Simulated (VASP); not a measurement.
# LaMgNi4 (F-43m) in VASP: single point with LDA+U

Aim: the single point of LaMgNi4 with LDA+U.

All numbers are computed with VASP 6.6.1; they aren't measurements. Logs are shortened: lines on timing, memory, paths and dates and some standing lists are left out, and cuts for length are marked.

## Step 1: The cell of the first run

Symmetry: F-43m, No. 216, cubic system. Conventional cell: a = 6.955 Å, b = 6.955 Å, c = 6.955 Å, α = 90.00°, β = 90.00°, γ = 90.00°. Within 3.8 Å of La (site symmetry -43m) lie 12 Ni at 2.89 Å and 4 Mg at 3.01 Å. Within 3.8 Å of Mg (site symmetry -43m) lie 12 Ni at 2.88 Å and 4 La at 3.01 Å. Ni (site symmetry 3m) has 6 Ni at 2.43 to 2.49 Å and 3 Mg at 2.88 Å and 3 La at 2.89 Å within 3.2 Å.

## Step 2: Single point, LDA+U, collinear spin, ferromagnetic start

The input, INCAR:

```
ALGO = Fast
EDIFF = 1E-6
ENCUT = 520
ISIF = 2
ISMEAR = 0
ISPIN = 2
LASPH = T
LCHARG = F
LDAU = T
LDAUJ = 0 0 0
LDAUL = -1 -1 2
LDAUPRINT = 1
LDAUTYPE = 2
LDAUU = 0 0 3.1
LMAXMIX = 6
LORBIT = 11
LREAL = F
LWAVE = F
MAGMOM = 0 0 2 2 2 2
NBANDS = 40
NELM = 150
PREC = Accurate
SIGMA = 0.1
```

The input, KPOINTS:

```
k-points
0
Gamma
  8 8 8
```

The input, POSCAR:

```
LaMgNi4
1.0
    0.0000000000      3.4776537095      3.4776537095
    3.4776537095      0.0000000000      3.4776537095
    3.4776537095      3.4776537095      0.0000000000
La Mg Ni
1 1 4
Direct
    0.0000000000      0.0000000000      0.0000000000
    0.2500000000      0.2500000000      0.2500000000
    0.6233062941      0.6233062941      0.6233062941
    0.6233062941      0.6233062941      0.1300811177
    0.1300811177      0.6233062941      0.6233062941
    0.6233062941      0.1300811177      0.6233062941
```

Potentials or basis: VASP PAW LDA potentials, release 64 (La, Mg, Ni).

Run with:

```sh
> cat potpaw_LDA.64/La/POTCAR potpaw_LDA.64/Mg/POTCAR potpaw_LDA.64/Ni/POTCAR > POTCAR
> mpirun -np 1 vasp_std > vasp.out
```

OUTCAR:

```text
EDIFF = 1E-6
   ENCUT = 520
   ISIF = 2
   ISMEAR = 0
   ISPIN = 2
   LASPH = T
   LORBIT = 11
   LREAL = F
   NELM = 150
   PREC = Accurate

 ion  position               nearest neighbor table
   1  0.000  0.000  0.000-   4 2.89   6 2.89   4 2.89   5 2.89   5 2.89   6 2.89   3 2.89   3 2.89
                             3 2.89   4 2.89   5 2.89   6 2.89   2 3.01   2 3.01   2 3.01   2 3.01
   2  0.250  0.250  0.250-   4 2.88   5 2.88   6 2.88   3 2.88   3 2.88   3 2.88   5 2.88   6 2.88
                             5 2.88   4 2.88   4 2.88   6 2.88   1 3.01   1 3.01   1 3.01   1 3.01
   3  0.623  0.623  0.623-   4 2.43   5 2.43   6 2.43   5 2.49   6 2.49   4 2.49   2 2.88   2 2.88
                             2 2.88   1 2.89   1 2.89   1 2.89
   4  0.623  0.623  0.130-   3 2.43   5 2.43   6 2.43   6 2.49   5 2.49   3 2.49   2 2.88   2 2.88
                             2 2.88   1 2.89   1 2.89   1 2.89
   5  0.130  0.623  0.623-   3 2.43   4 2.43   6 2.43   6 2.49   4 2.49   3 2.49   2 2.88   2 2.88
                             2 2.88   1 2.89   1 2.89   1 2.89
   6  0.623  0.130  0.623-   3 2.43   4 2.43   5 2.43   5 2.49   4 2.49   3 2.49   2 2.88   2 2.88
                             2 2.88   1 2.89   1 2.89   1 2.89

  LATTYP: Found a face centered cubic cell.
 ALAT       =     6.9553074190

  Lattice vectors:

 A1 = (   0.0000000000,   3.4776537095,   3.4776537095)
 A2 = (   3.4776537095,   0.0000000000,   3.4776537095)
 A3 = (   3.4776537095,   3.4776537095,   0.0000000000)

Analysis of symmetry for initial positions (statically):
=====================================================================
 Subroutine PRICEL returns:
 Original cell was already a primitive cell.

 Routine SETGRP: Setting up the symmetry group for a
 face centered cubic supercell.

 Subroutine GETGRP returns: Found 24 space group operations
 (whereof 24 operations were pure point group operations)
 out of a pool of 48 trial point group operations.

The static configuration has the point symmetry T_d .

Analysis of symmetry for dynamics (positions and initial velocities):
=====================================================================
 Subroutine PRICEL returns:
 Original cell was already a primitive cell.

 Routine SETGRP: Setting up the symmetry group for a
 face centered cubic supercell.

 Subroutine GETGRP returns: Found 24 space group operations
 (whereof 24 operations were pure point group operations)
 out of a pool of 48 trial point group operations.

The dynamic configuration has the point symmetry T_d .

Analysis of structural, dynamic, and magnetic symmetry:
=====================================================================
 Subroutine PRICEL returns:
 Original cell was already a primitive cell.

 Routine SETGRP: Setting up the symmetry group for a
 face centered cubic supercell.

 Subroutine GETGRP returns: Found 24 space group operations
 (whereof 24 operations were pure point group operations)
 out of a pool of 48 trial point group operations.

The overall configuration has the point symmetry T_d .

 Subroutine INISYM returns: Found 24 space group operations
 (whereof 24 operations are pure point group operations),
 and found     1 'primitive' translations

----------------------------------------------------------------------------------------

                                     Primitive cell

  volume of cell :      84.1180

  direct lattice vectors                    reciprocal lattice vectors
     0.000000000  3.477653710  3.477653710    -0.143775097  0.143775097  0.143775097
     3.477653710  0.000000000  3.477653710     0.143775097 -0.143775097  0.143775097
     3.477653710  3.477653710  0.000000000     0.143775097  0.143775097 -0.143775097

  length of vectors
     4.918145041  4.918145041  4.918145041     0.249025773  0.249025773  0.249025773

[... 101 lines left out ...]
   EMIN   =  10.00;   EMAX   =-10.00  energy-range for DOS
   EFERMI =   0.00;   METHOD = LEGACY
   ISMEAR =     0;   SIGMA  =   0.10  broadening in eV -4-tet -1-fermi 0-gaus
   EFERMI_NEDOS =   21; number of points for ismear=-14 and -15
   IALGO  =     68    algorithm
   IMIX   =      4    mixing-type and parameters
     AMIX     =   0.40;   BMIX     =  1.00
     AMIX_MAG =   1.60;   BMIX_MAG =  1.00
  volume/ion in A,a.u.               =      14.02        94.61
  Fermi-wavevector in a.u.,A,eV,Ry     =   1.403472  2.652178 26.799858  1.969734
  Thomas-Fermi vector in A             =   2.526131
   LORBIT       =     11    0 simple, 1 ext, 2 COOP (PROOUT), +10 PAW based schemes
 LDA+U is selected, type is set to LDAUTYPE =  2
   angular momentum for each species LDAUL =    -1   -1    2
   U (eV)           for each species LDAUU =   0.0  0.0  3.1
   J (eV)           for each species LDAUJ =   0.0  0.0  0.0
   GGA     = CA    functional components
   LHFCALC =     F    Hartree Fock is set to
   AEXX    =    0.0000 exact exchange contribution
   IVDW    =     0    specifies the selected vdW correction
   LEPSILON=     F    determine dielectric tensor
   LRPA    =     F    only Hartree local field effects (RPA)
 spin polarized calculation
 RMM-DIIS sequential band-by-band and
 Gauss-broadening in eV      SIGMA  =   0.10
  energy-cutoff  :      520.00
  volume of cell :       84.12
 maximum number of plane-waves:      2280
 NGX is ok and might be reduce to    40
   NGX = 19   NGY = 19   NGZ = 19

atom =   3  type =  3  l = 2

 onsite density matrix

spin component  1
[... 116 lines left out ...]
  o =  0.7732  v =  0.0000  0.0000  0.0000  0.0000  0.0000 -0.4115 -0.2890 -0.2960 -0.7005 -0.4109      0.0000  0.0000  0.0000  0.0000  0.0000  0.0000  0.0000  0.0000  0.0000  0.0000
  o =  0.7732  v =  0.0000  0.0000  0.0000  0.0000  0.0000 -0.5713  0.6420 -0.4109  0.0707  0.2960      0.0000  0.0000  0.0000  0.0000  0.0000  0.0000  0.0000  0.0000  0.0000  0.0000
  o =  0.8516  v = -0.7119  0.1941 -0.4188 -0.5178 -0.1099  0.0000  0.0000  0.0000  0.0000  0.0000      0.0000  0.0000  0.0000  0.0000  0.0000  0.0000  0.0000  0.0000  0.0000  0.0000
  o =  0.8516  v =  0.1869 -0.7099  0.1099 -0.5231 -0.4188  0.0000  0.0000  0.0000  0.0000  0.0000      0.0000  0.0000  0.0000  0.0000  0.0000  0.0000  0.0000  0.0000  0.0000  0.0000
  o =  0.8735  v =  0.0000  0.0000  0.0000  0.0000  0.0000 -0.5774 -0.5774  0.0000  0.5774 -0.0000      0.0000  0.0000  0.0000  0.0000  0.0000  0.0000  0.0000  0.0000  0.0000  0.0000
  o =  0.8753  v = -0.5774 -0.5774  0.0000  0.5774  0.0000  0.0000  0.0000  0.0000  0.0000  0.0000      0.0000  0.0000  0.0000  0.0000  0.0000  0.0000  0.0000  0.0000  0.0000  0.0000
  o =  0.8941  v =  0.0000  0.0000  0.0000  0.0000  0.0000  0.4135 -0.2067 -0.8623  0.2067 -0.0000      0.0000  0.0000  0.0000  0.0000  0.0000  0.0000  0.0000  0.0000  0.0000  0.0000
  o =  0.8941  v =  0.0000  0.0000  0.0000  0.0000  0.0000  0.0000 -0.3581 -0.0000 -0.3581  0.8623      0.0000  0.0000  0.0000  0.0000  0.0000  0.0000  0.0000  0.0000  0.0000  0.0000
  o =  0.8982  v =  0.3535 -0.1768 -0.9014  0.1768  0.0000  0.0000  0.0000  0.0000  0.0000  0.0000      0.0000  0.0000  0.0000  0.0000  0.0000  0.0000  0.0000  0.0000  0.0000  0.0000
  o =  0.8982  v =  0.0000 -0.3062  0.0000 -0.3062  0.9014  0.0000  0.0000  0.0000  0.0000  0.0000      0.0000  0.0000  0.0000  0.0000  0.0000  0.0000  0.0000  0.0000  0.0000  0.0000

 number of electron      53.0000001 magnetization       0.5227972

 Free energy of the ion-electron system (eV)
  ---------------------------------------------------
  ext. energy  EPLUGINS =         0.00000000
  ---------------------------------------------------
  free energy    TOTEN  =       -28.03968650 eV

  energy without entropy =      -28.02692387  energy(sigma->0) =      -28.03330519

 E-fermi :   8.5982     XC(G=0): -12.2653

 val. band max:        8.5938222513   @ k =   0.3750   0.1250   0.0000
 cond. band min:       8.5991823155   @ k =   0.5000   0.2500   0.1250
 fundamental gap:      0.0053600641
 Fermi energy:         8.5982182649

 spin component 1

 k-point     1 :       0.0000    0.0000    0.0000
  band No.  band energies     occupation
      1     -22.7529      1.00000
      2      -6.8296      1.00000
      3      -6.8296      1.00000
      4      -6.8296      1.00000
      5       1.6285      1.00000
      6       4.4385      1.00000
[... 1961 lines left out ...]
     37      12.0636      0.00000
     38      12.1209      0.00000

 [... further k-points ...]

 [bands above 38 left out]

------------------------ aborting loop because EDIFF is reached ----------------------------------------

  FORCE on cell =-STRESS in cart. coord.  units (eV):
  Direction    XX          YY          ZZ          XY          YZ          ZX
  --------------------------------------------------------------------------------------
  -------------------------------------------------------------------------------------
  Total       -2.0596737     -2.0596737     -2.0596737     -0.0000000      0.0000000     -0.0000000
  in kB      -39.2301538    -39.2301538    -39.2301538     -0.0000000      0.0000000     -0.0000000
  external PRESSURE =     -39.2301538 kB  Pullay stress =       0.0000000 kB

 VOLUME and BASIS-vectors are now :
 -----------------------------------------------------------------------------
  energy-cutoff  :      520.00
  volume of cell :       84.12
      direct lattice vectors                 reciprocal lattice vectors
     0.000000000  3.477653710  3.477653710    -0.143775097  0.143775097  0.143775097
     3.477653710  0.000000000  3.477653710     0.143775097 -0.143775097  0.143775097
     3.477653710  3.477653710  0.000000000     0.143775097  0.143775097 -0.143775097

 POSITION                                       TOTAL-FORCE (eV/Angst)
 -----------------------------------------------------------------------------------
      0.00000      0.00000      0.00000         0.000000      0.000000      0.000000
      1.73883      1.73883      1.73883         0.000000      0.000000      0.000000
      4.33529      4.33529      4.33529        -0.013818     -0.013818     -0.013818
      2.62002      2.62002      4.33529         0.013818      0.013818     -0.013818
      4.33529      2.62002      2.62002        -0.013818      0.013818      0.013818
      2.62002      4.33529      2.62002         0.013818     -0.013818      0.013818
 -----------------------------------------------------------------------------------
    total drift:                               -0.000000     -0.000000     -0.000000

  FREE ENERGIE OF THE ION-ELECTRON SYSTEM (eV)
  ---------------------------------------------------
  free  energy   TOTEN  =       -28.0396865011 eV

  energy  without entropy=      -28.0269238730  energy(sigma->0) =      -28.03330519

 total charge

# of ion       s       p       d       f       tot
--------------------------------------------------
    1        2.073   5.578   1.015   0.222   8.887
    2        0.245   0.143   0.029   0.000   0.417
    3        0.529   0.403   8.553   0.000   9.485
    4        0.529   0.403   8.553   0.000   9.485
    5        0.529   0.403   8.553   0.000   9.485
    6        0.529   0.403   8.553   0.000   9.485
--------------------------------------------------
tot          4.432   7.333  35.256   0.222  47.243

 magnetization (x)

# of ion       s       p       d       f       tot
--------------------------------------------------
    1       -0.001  -0.003  -0.030  -0.010  -0.044
    2        0.001  -0.004  -0.001   0.000  -0.004
    3       -0.002  -0.005   0.167   0.000   0.159
    4       -0.002  -0.005   0.167   0.000   0.159
    5       -0.002  -0.005   0.167   0.000   0.159
    6       -0.002  -0.005   0.167   0.000   0.159
--------------------------------------------------
tot         -0.010  -0.029   0.637  -0.010   0.589
```

Wall time 11 min (1 thread of Intel Xeon Platinum 8259CL at 2.50GHz (Skylake/Cascade Lake), shared host); peak memory 0.35 GiB.

What came out:

- Free energy: -28.0397 eV
- Pressure: -3.9 GPa
- Largest force: 0.024 eV/Å
- Net moment: 0.52 μB per cell
- Site moments: La -0.04; Mg -0.00; Ni +0.16 μB
- Valence electrons inside the program's atomic spheres: La 8.89; Mg 0.42; Ni 9.48

Forces on the atoms (eV/Å):
```
La   0.000  0.000  0.000
Mg   0.000  0.000  0.000
Ni  -0.014 -0.014 -0.014
Ni   0.014  0.014 -0.014
Ni  -0.014  0.014  0.014
Ni   0.014 -0.014  0.014
```

Levels at points of the mesh, in eV from the Fermi level:
Spin up:
| k point | band 23 | band 24 | band 25 | band 26 | band 27 | band 28 | band 29 | band 30 | band 31 | band 32 |
| --- | --- | --- | --- | --- | --- | --- | --- | --- | --- | --- |
| (0.00, 0.00, 0.00) | -0.13 | -0.13 | -0.13 | 0.10 | 0.10 | 0.10 | 0.75 | 0.75 | 0.94 | 3.17 |
| (0.50, 0.00, 0.00) | -1.20 | -1.03 | -1.03 | -0.13 | 0.85 | 0.94 | 0.94 | 2.40 | 2.40 | 3.10 |
| (0.50, 0.50, 0.00) | -1.14 | -1.09 | -1.08 | -1.08 | -0.39 | 1.84 | 1.84 | 1.96 | 2.98 | 3.14 |
Spin down:
```tsv
k point	band 22	band 23	band 24	band 25	band 26	band 27	band 28	band 29	band 30	band 31
(0.00, 0.00, 0.00)	-1.07	0.14	0.14	0.14	0.35	0.35	0.35	0.73	0.73	0.94
(0.50, 0.00, 0.00)	-1.06	-1.06	-0.79	-0.79	0.35	0.86	1.08	1.08	2.44	2.44
(0.50, 0.50, 0.00)	-1.34	-0.89	-0.89	-0.86	-0.85	-0.32	1.97	2.01	2.01	2.99
```

Eigenvalues of the final occupation matrices:
```tsv
site	spin	trace	eigenvalues
site 3 d	1	4.37	0.85 0.85 0.88 0.90 0.90
site 3 d	2	4.21	0.77 0.77 0.87 0.89 0.89
site 4 d	1	4.37	0.85 0.85 0.88 0.90 0.90
site 4 d	2	4.21	0.77 0.77 0.87 0.89 0.89
site 5 d	1	4.37	0.85 0.85 0.88 0.90 0.90
site 5 d	2	4.21	0.77 0.77 0.87 0.89 0.89
site 6 d	1	4.37	0.85 0.85 0.88 0.90 0.90
site 6 d	2	4.21	0.77 0.77 0.87 0.89 0.89
```

Caveat: the cell stands under tension; spin-orbit coupling is left out, which moves the levels of the heavy elements; the U is typed as a test and isn't derived for this compound. The state reached can hang on the start; a lower one may exist.
